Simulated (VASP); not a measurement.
# LuAs (Fm-3m) in VASP: further runs

LuAs is run at these levels: r2SCAN; tasks: single point.

All numbers are computed with VASP 6.6.1; they aren't measurements. Logs are shortened: lines on timing, memory, paths and dates and some standing lists are left out, and cuts for length are marked.

## Step 1: The cell of the first run

It takes space group Fm-3m (No. 225, cubic). Conventional cell: a = 5.676 Å, b = 5.676 Å, c = 5.676 Å, α = 90.00°, β = 90.00°, γ = 90.00°. Within 3.7 Å of Lu (site symmetry m-3m) lie 6 As at 2.84 Å. As (site symmetry m-3m) has 6 Lu at 2.84 Å within 3.7 Å.

## Step 2: Single point, r2SCAN

Contents of POSCAR:

```
LuAs
1.0
    0.0000000000      2.8381907470      2.8381907470
    2.8381907470      0.0000000000      2.8381907470
    2.8381907470      2.8381907470      0.0000000000
Lu As
1 1
Direct
    0.5000000000      0.5000000000      0.5000000000
    0.0000000000      0.0000000000      0.0000000000
```

Contents of INCAR.step1:

```
PREC     = Accurate       # precision mode
ENCUT    = 520            # plane-wave cutoff, eV
ISMEAR   = 0              # smearing method
SIGMA    = 0.1            # smearing width, eV
LREAL    = F              # projectors in reciprocal space
LASPH    = T              # aspherical terms in the spheres
NELM     = 100            # most SCF steps
NBANDS   = 22             # bands
GGA      = PE             # functional
ALGO     = Normal         # electronic algorithm
EDIFF    = 1E-4           # SCF threshold, eV
LWAVE    = T              # write WAVECAR
LCHARG   = F              # write CHGCAR
```

Contents of INCAR.step2:

```
PREC     = Accurate       # precision mode
ENCUT    = 520            # plane-wave cutoff, eV
EDIFF    = 1E-7           # SCF threshold, eV
ISMEAR   = 0              # smearing method
SIGMA    = 0.1            # smearing width, eV
LREAL    = F              # projectors in reciprocal space
LASPH    = T              # aspherical terms in the spheres
NELM     = 100            # most SCF steps
ALGO     = Normal         # electronic algorithm
ISIF     = 2              # what is computed and relaxed
LWAVE    = F              # write WAVECAR
LCHARG   = F              # write CHGCAR
METAGGA  = R2SCAN         # meta-GGA
LMIXTAU  = T            
NBANDS   = 22             # bands
ISTART   = 1
```

Contents of KPOINTS:

```
Automatic mesh
0
Gamma
  12 12 12
```

Potentials or basis: VASP PAW PBE potentials, release 64 (Lu, As).

The run is started by

```console
> cat potpaw_PBE.64/Lu/POTCAR potpaw_PBE.64/As/POTCAR > POTCAR
> cp INCAR.step1 INCAR
> mpirun -np 1 vasp_std > vasp.out
> cp INCAR.step2 INCAR
> mpirun -np 1 vasp_std > vasp.out
```

OUTCAR:

```text
PREC = Accurate
   ENCUT = 520
   EDIFF = 1E-7
   ISMEAR = 0
   LREAL = F
   LASPH = T
   NELM = 100
   ISIF = 2
   METAGGA = R2SCAN
   ISTART = 1

 ion  position               nearest neighbor table
   1  0.500  0.500  0.500-   2 2.84   2 2.84   2 2.84   2 2.84   2 2.84   2 2.84
   2  0.000  0.000  0.000-   1 2.84   1 2.84   1 2.84   1 2.84   1 2.84   1 2.84

  LATTYP: Found a face centered cubic cell.
 ALAT       =     5.6763814940

  Lattice vectors:

 A1 = (   0.0000000000,   2.8381907470,   2.8381907470)
 A2 = (   2.8381907470,   0.0000000000,   2.8381907470)
 A3 = (   2.8381907470,   2.8381907470,   0.0000000000)

Analysis of symmetry for initial positions (statically):
=====================================================================
 Subroutine PRICEL returns:
 Original cell was already a primitive cell.

 Routine SETGRP: Setting up the symmetry group for a
 face centered cubic supercell.

 Subroutine GETGRP returns: Found 48 space group operations
 (whereof 48 operations were pure point group operations)
 out of a pool of 48 trial point group operations.

The static configuration has the point symmetry O_h .

Analysis of symmetry for dynamics (positions and initial velocities):
=====================================================================
 Subroutine PRICEL returns:
 Original cell was already a primitive cell.

 Routine SETGRP: Setting up the symmetry group for a
 face centered cubic supercell.

 Subroutine GETGRP returns: Found 48 space group operations
 (whereof 48 operations were pure point group operations)
 out of a pool of 48 trial point group operations.

The dynamic configuration has the point symmetry O_h .

 Subroutine INISYM returns: Found 48 space group operations
 (whereof 48 operations are pure point group operations),
 and found     1 'primitive' translations

----------------------------------------------------------------------------------------

                                     Primitive cell

  volume of cell :      45.7251

  direct lattice vectors                    reciprocal lattice vectors
     0.000000000  2.838190747  2.838190747    -0.176168568  0.176168568  0.176168568
     2.838190747  0.000000000  2.838190747     0.176168568 -0.176168568  0.176168568
     2.838190747  2.838190747  0.000000000     0.176168568  0.176168568 -0.176168568

  length of vectors
     4.013807847  4.013807847  4.013807847     0.305132911  0.305132911  0.305132911

  position of ions in fractional coordinates (direct lattice)
     0.500000000  0.500000000  0.500000000
     0.000000000  0.000000000  0.000000000

  ion indices of the primitive-cell ions
   primitive index   ion index
                 1           1
                 2           2

----------------------------------------------------------------------------------------

 KPOINTS: Automatic mesh

Automatic generation of k-mesh.
 Grid dimensions read from file:
 generate k-points for:   12   12   12

 Generating k-lattice:

  Cartesian coordinates                     Fractional coordinates (reciprocal lattice)
    -0.014680714  0.014680714  0.014680714     0.083333333  0.000000000  0.000000000
     0.014680714 -0.014680714  0.014680714     0.000000000  0.083333333  0.000000000
     0.014680714  0.014680714 -0.014680714     0.000000000  0.000000000  0.083333333

  Length of vectors
     0.025427743  0.025427743  0.025427743

  Shift w.r.t. Gamma in fractional coordinates (k-lattice)
     0.000000000  0.000000000  0.000000000

 Subroutine IBZKPT returns following result:
 ===========================================

 Found     72 irreducible k-points:

 Following reciprocal coordinates:
            Coordinates               Weight
  0.000000  0.000000  0.000000      1.000000
  0.083333  0.000000  0.000000      8.000000
  0.166667  0.000000  0.000000      8.000000
  0.250000  0.000000  0.000000      8.000000
  0.333333  0.000000  0.000000      8.000000
  0.416667  0.000000  0.000000      8.000000
[... 16 lines left out ...]
  0.500000  0.166667  0.000000     24.000000
 -0.416667  0.166667  0.000000     24.000000
 [... further k-points ...]
   k-points           NKPTS =     72   k-points in BZ     NKDIM =     72   number of bands    NBANDS=     22
   number of dos      NEDOS =    301   number of ions     NIONS =      2
   total plane-waves  NPLWV =  27000
   dimension x,y,z NGX =    30 NGY =   30 NGZ =   30
   dimension x,y,z NGXF=    60 NGYF=   60 NGZF=   60
   ions per type =               1   1
   NGX,Y,Z   is equivalent  to a cutoff of  12.43, 12.43, 12.43 a.u.
   NGXF,Y,Z  is equivalent  to a cutoff of  24.85, 24.85, 24.85 a.u.
 SYSTEM =  unknown system
   PREC   = accura    normal or accurate (medium, high low for compatibility)
   ISTART =      1    job   : 0-new  1-cont  2-samecut
   ICHARG =      0    charge: 1-file 2-atom 10-const
   ISPIN  =      1    spin polarized calculation?
   LNONCOLLINEAR =      F non collinear calculations
   LSORBIT =      F    spin-orbit coupling
   LASPH  =      T    aspherical Exc in radial PAW
   ENCUT  =  520.0 eV  38.22 Ry    6.18 a.u.   7.46  7.46  7.46*2*pi/ulx,y,z
   NELM   =    100;   NELMIN=  2; NELMDL=  0     # of ELM steps
   EDIFF  = 0.1E-06   stopping-criterion for ELM
   LREAL  =      F    real-space projection
   EDIFFG = 0.1E-05   stopping-criterion for IOM
   NSW    =      0    number of steps for IOM
   IBRION =     -1    ionic relax: 0-MD 1-quasi-New 2-CG
   NFREE  =      0    steps in history (QN), initial steepest desc. (CG)
   ISIF   =      2    stress and relaxation
   ISYM   =      2    0-nonsym 1-usesym 2-fastsym
   POTIM  = 0.5000    time-step for ionic-motion
   TEBEG  =    0.0;   TEEND  =   0.0 temperature during run
   PSTRESS=    0.0 pullay stress
   NELECT =      30.0000    total number of electrons
   NUPDOWN=      -1.0000    fix difference up-down
   EMIN   =  10.00;   EMAX   =-10.00  energy-range for DOS
   EFERMI =   0.00;   METHOD = LEGACY
   ISMEAR =     0;   SIGMA  =   0.10  broadening in eV -4-tet -1-fermi 0-gaus
   EFERMI_NEDOS =   21; number of points for ismear=-14 and -15
   IALGO  =     38    algorithm
   IMIX   =      4    mixing-type and parameters
     AMIX     =   0.40;   BMIX     =  1.00
     AMIX_MAG =   1.60;   BMIX_MAG =  1.00
  volume/ion in A,a.u.               =      22.86       154.28
  Fermi-wavevector in a.u.,A,eV,Ry     =   1.422537  2.688206 27.532919  2.023612
  Thomas-Fermi vector in A             =   2.543231
   LORBIT       =      0    0 simple, 1 ext, 2 COOP (PROOUT), +10 PAW based schemes
   METAGGA = R2SCAN    functional components
   LHFCALC =     F    Hartree Fock is set to
   AEXX    =    0.0000 exact exchange contribution
   IVDW    =     0    specifies the selected vdW correction
   LEPSILON=     F    determine dielectric tensor
   LRPA    =     F    only Hartree local field effects (RPA)
 non-spin polarized calculation
 Gauss-broadening in eV      SIGMA  =   0.10
  energy-cutoff  :      520.00
  volume of cell :       45.73
 maximum number of plane-waves:      1248
 NGX is ok and might be reduce to    30
   NGX = 15   NGY = 15   NGZ = 15

 number of electron      30.0000006 magnetization

 Free energy of the ion-electron system (eV)
  ---------------------------------------------------
  ext. energy  EPLUGINS =         0.00000000
  ---------------------------------------------------
  free energy    TOTEN  =       -56.16751956 eV

  energy without entropy =      -56.16616251  energy(sigma->0) =      -56.16684104

 E-fermi :   3.7537     XC(G=0): -11.4385

 val. band max:        3.7473176076   @ k =   0.3333   0.3333   0.0000
 cond. band min:       3.7645168159   @ k =   0.0833   0.0833   0.0000
 fundamental gap:      0.0171992083
 Fermi energy:         3.7537337407

 k-point     1 :       0.0000    0.0000    0.0000
  band No.  band energies     occupation
      1     -54.1970      2.00000
      2     -24.1720      2.00000
      3     -24.1719      2.00000
      4     -24.1719      2.00000
      5      -8.4326      2.00000
      6      -1.4601      2.00000
[... 14 lines left out ...]
     21       7.7916      0.00000
     22      12.4349      0.00000

 k-point     2 :       0.0833    0.0000    0.0000
  band No.  band energies     occupation
      1     -54.1968      2.00000
      2     -24.1814      2.00000
      3     -24.1727      2.00000
      4     -24.1726      2.00000
      5      -8.3430      2.00000
      6      -1.4622      2.00000
[... 14 lines left out ...]
     21       8.3740      0.00000
     22      12.7329      0.00000

 k-point     3 :       0.1667    0.0000    0.0000
  band No.  band energies     occupation
      1     -54.1961      2.00000
      2     -24.2071      2.00000
      3     -24.1747      2.00000
      4     -24.1746      2.00000
      5      -8.0851      2.00000
      6      -1.4683      2.00000
[... 14 lines left out ...]
     21       9.6360      0.00000
     22      13.4021      0.00000

 k-point     4 :       0.2500    0.0000    0.0000
  band No.  band energies     occupation
      1     -54.1951      2.00000
      2     -24.2418      2.00000
      3     -24.1775      2.00000
      4     -24.1774      2.00000
      5      -7.6939      2.00000
      6      -1.4773      2.00000
[... 14 lines left out ...]
     21      10.7034      0.00000
     22      13.4106      0.00000

 k-point     5 :       0.3333    0.0000    0.0000
  band No.  band energies     occupation
      1     -54.1942      2.00000
      2     -24.2762      2.00000
      3     -24.1802      2.00000
      4     -24.1801      2.00000
      5      -7.2376      2.00000
      6      -1.4891      2.00000
[... 417 lines left out ...]
 k-point    22 :       0.4167    0.1667    0.0000
  band No.  band energies     occupation
      1     -54.1934      2.00000
      2     -24.2784      2.00000
      3     -24.1960      2.00000
      4     -24.1932      2.00000
      5      -7.0476      2.00000
      6      -1.4596      2.00000
[... 14 lines left out ...]
     21      11.1469      0.00000
     22      12.9387      0.00000

 k-point    23 :       0.5000    0.1667    0.0000
  band No.  band energies     occupation
      1     -54.1929      2.00000
      2     -24.2936      2.00000
      3     -24.2023      2.00000
      4     -24.1918      2.00000
      5      -6.7807      2.00000
      6      -1.4522      2.00000
[... 14 lines left out ...]
     21      11.1998      0.00000
     22      12.9500      0.00000

 k-point    24 :      -0.4167    0.1667    0.0000
  band No.  band energies     occupation
      1     -54.1928      2.00000
      2     -24.2952      2.00000
      3     -24.2072      2.00000
      4     -24.1880      2.00000
      5      -6.7210      2.00000
      6      -1.4486      2.00000
[... 14 lines left out ...]
     21      11.1346      0.00000
     22      13.4612      0.00000

 [... further k-points ...]
[... 5 lines left out ...]
  --------------------------------------------------------------------------------------
  -------------------------------------------------------------------------------------
  Total        0.1431035      0.1431035      0.1431035      0.0000000      0.0000000     -0.0000000
  in kB        5.0142513      5.0142513      5.0142513      0.0000000      0.0000000     -0.0000000
  external PRESSURE =       5.0142513 kB  Pullay stress =       0.0000000 kB

 VOLUME and BASIS-vectors are now :
 -----------------------------------------------------------------------------
  energy-cutoff  :      520.00
  volume of cell :       45.73
      direct lattice vectors                 reciprocal lattice vectors
     0.000000000  2.838190747  2.838190747    -0.176168568  0.176168568  0.176168568
     2.838190747  0.000000000  2.838190747     0.176168568 -0.176168568  0.176168568
     2.838190747  2.838190747  0.000000000     0.176168568  0.176168568 -0.176168568

 POSITION                                       TOTAL-FORCE (eV/Angst)
 -----------------------------------------------------------------------------------
      2.83819      2.83819      2.83819        -0.000000      0.000000      0.000000
      0.00000      0.00000      0.00000         0.000000     -0.000000     -0.000000
 -----------------------------------------------------------------------------------
    total drift:                                0.000000     -0.000000      0.000000

  FREE ENERGIE OF THE ION-ELECTRON SYSTEM (eV)
  ---------------------------------------------------
  free  energy   TOTEN  =       -56.1675195626 eV

  energy  without entropy=      -56.1661625107  energy(sigma->0) =      -56.16684104
```

Wall time 2.5 min (1 thread of Intel Xeon 6975P-C (Granite Rapids), shared host); peak memory 0.23 GiB.

Results:

```yaml
Free_energy: -56.1675 eV
Pressure: 0.5 GPa
Band_gap_on_the_k_mesh: zero (band 15 reaches 4.18 eV, above the bottom of band 16 at 3.35 eV)
```

Levels at points of the mesh, in eV from the Fermi level:
```tsv
k point	band 12	band 13	band 14	band 15	band 16	band 17	band 18	band 19
(0.00, 0.00, 0.00)	-5.13	0.42	0.42	0.42	1.67	1.67	1.67	2.49
(0.50, 0.00, 0.00)	-5.12	-5.11	-2.36	-2.36	4.07	4.44	4.44	4.55
(0.50, 0.50, 0.00)	-5.14	-3.60	-1.13	-1.13	-0.40	3.32	3.69	5.35
```

Caveat: the PAW data sets were made with another functional, which shifts forces and pressure a little; spin-orbit coupling is left out, which moves the levels of the heavy elements.

## Step 3: Single point, r2SCAN (volume scaled by 0.94)

Contents of POSCAR:

```
LuAs
1.0
    0.0000000000      2.7802522296      2.7802522296
    2.7802522296      0.0000000000      2.7802522296
    2.7802522296      2.7802522296      0.0000000000
Lu As
1 1
Direct
    0.5000000000      0.5000000000      0.5000000000
    0.0000000000      0.0000000000      0.0000000000
```

Contents of INCAR.step1:

```
PREC = Accurate
ENCUT = 520
ISMEAR = 0
SIGMA = 0.1
LREAL = F
LASPH = T
NELM = 60
NBANDS = 22
GGA = PE
ALGO = Normal
EDIFF = 1E-4
LWAVE = T
LCHARG = F
```

Contents of INCAR.step2:

```
PREC = Accurate
ENCUT = 520
EDIFF = 1E-7
ISMEAR = 0
SIGMA = 0.1
LREAL = F
LASPH = T
NELM = 60
ALGO = Normal
ISIF = 2
LWAVE = F
LCHARG = F
METAGGA = R2SCAN
LMIXTAU = T
NBANDS = 22
ISTART = 1
```

Contents of KPOINTS:

```
regular mesh
0
Gamma
  12 12 12
```

Potentials or basis: VASP PAW PBE potentials, release 64 (Lu, As).

The run is started by

```console
> cat potpaw_PBE.64/Lu/POTCAR potpaw_PBE.64/As/POTCAR > POTCAR
> cp INCAR.step1 INCAR
> mpirun -np 1 vasp_std > vasp.out
> cp INCAR.step2 INCAR
> mpirun -np 1 vasp_std > vasp.out
```

It took 4.6 min on 1 thread of Intel Xeon 6975P-C, shared host; peak memory 0.24 GiB.

Results (log left out):

| Property | Result |
| --- | --- |
| Free energy | -56.1076 eV |
| Pressure | 6.4 GPa |
| Band gap on the k mesh | zero (band 15 reaches 4.69 eV, above the bottom of band 16 at 3.56 eV) |

Levels at points of the mesh, in eV from the Fermi level:
| k point | band 11 | band 12 | band 13 | band 14 | band 15 | band 16 | band 17 | band 18 | band 19 | band 20 |
| --- | --- | --- | --- | --- | --- | --- | --- | --- | --- | --- |
| (0.00, 0.00, 0.00) | -4.92 | -4.92 | 0.56 | 0.56 | 0.56 | 1.65 | 1.65 | 1.65 | 2.57 | 2.57 |
| (0.50, 0.00, 0.00) | -4.94 | -4.92 | -4.91 | -2.49 | -2.49 | 4.26 | 4.67 | 4.67 | 4.84 | 7.92 |
| (0.50, 0.50, 0.00) | -4.94 | -4.93 | -3.67 | -1.06 | -1.06 | -0.56 | 3.70 | 3.87 | 5.67 | 5.67 |

Caveat: the PAW data sets were made with another functional, which shifts forces and pressure a little; spin-orbit coupling is left out, which moves the levels of the heavy elements.

## Step 4: Single point, r2SCAN (volume scaled by 0.97)

Contents of POSCAR:

```
LuAs
1.0
    0.0000000000      2.8095201934      2.8095201934
    2.8095201934      0.0000000000      2.8095201934
    2.8095201934      2.8095201934      0.0000000000
Lu As
1 1
Direct
    0.5000000000      0.5000000000      0.5000000000
    0.0000000000      0.0000000000      0.0000000000
```

Contents of INCAR.step1:

```
SYSTEM = LuAs
PREC = Accurate
ENCUT = 520
ISMEAR = 0
SIGMA = 0.1
LREAL = .False.
LASPH = .True.
NELM = 80
NBANDS = 22
GGA = PE
ALGO = Normal
EDIFF = 1E-4
LWAVE = .True.
LCHARG = .False.
```

Contents of INCAR.step2:

```
SYSTEM = LuAs
PREC = Accurate
ENCUT = 520
EDIFF = 1E-6
ISMEAR = 0
SIGMA = 0.1
LREAL = .False.
LASPH = .True.
NELM = 80
ALGO = Normal
ISIF = 2
LWAVE = .False.
LCHARG = .True.
METAGGA = R2SCAN
LMIXTAU = .True.
LELF = .True.
LVHAR = .True.
NBANDS = 22
ISTART = 1
```

Contents of KPOINTS:

```
Automatic mesh
0
Gamma
  12 12 12
  0 0 0
```

The run is started by

```console
> cat potpaw_PBE.64/Lu/POTCAR potpaw_PBE.64/As/POTCAR > POTCAR
> cp INCAR.step1 INCAR
> mpirun -np 1 vasp_std > vasp.out
> cp INCAR.step2 INCAR
> mpirun -np 1 vasp_std > vasp.out
```

Wall time 4.7 min (1 thread of Intel Xeon 6975P-C, shared host); peak memory 0.24 GiB.

It converged, with:

```
Free energy            : -56.1503 eV
Pressure               : 3.2 GPa
Band gap on the k mesh : zero (band 15 reaches 4.42 eV, above the bottom of band 16 at 3.46 eV)
```

Levels at points of the mesh, in eV from the Fermi level:
```tsv
k point	band 11	band 12	band 13	band 14	band 15	band 16	band 17	band 18	band 19	band 20
(0.00, 0.00, 0.00)	-5.02	-5.02	0.49	0.49	0.49	1.66	1.66	1.66	2.53	2.53
(0.50, 0.00, 0.00)	-5.04	-5.02	-5.01	-2.43	-2.43	4.16	4.55	4.55	4.69	7.75
(0.50, 0.50, 0.00)	-5.04	-5.03	-3.64	-1.10	-1.10	-0.48	3.50	3.78	5.51	5.51
```

Caveat: the PAW data sets were made with another functional, which shifts forces and pressure a little; spin-orbit coupling is left out, which moves the levels of the heavy elements.

## Step 5: Summary

| cell | gap on the mesh (eV) | pressure (GPa) |
| --- | --- | --- |
| a = 4.014 Å, angles 60.0°, 2 atoms | none | 0.5 |
| a = 3.932 Å, angles 60.0°, 2 atoms | none | 6.4 |
| a = 3.973 Å, angles 60.0°, 2 atoms | none | 3.2 |

Alike in all rows: task single point; level r2SCAN; potentials or basis VASP PAW PBE potentials, release 64 (Lu, As); no spin polarisation; k mesh 12 × 12 × 12; cutoff (eV) 520; smearing gaussian 0.1 eV.

Caveats: the PAW data sets were made with another functional, which shifts forces and pressure a little; spin-orbit coupling is left out, which moves the levels of the heavy elements.

Absolute energies hang on the potentials; compare differences alone.
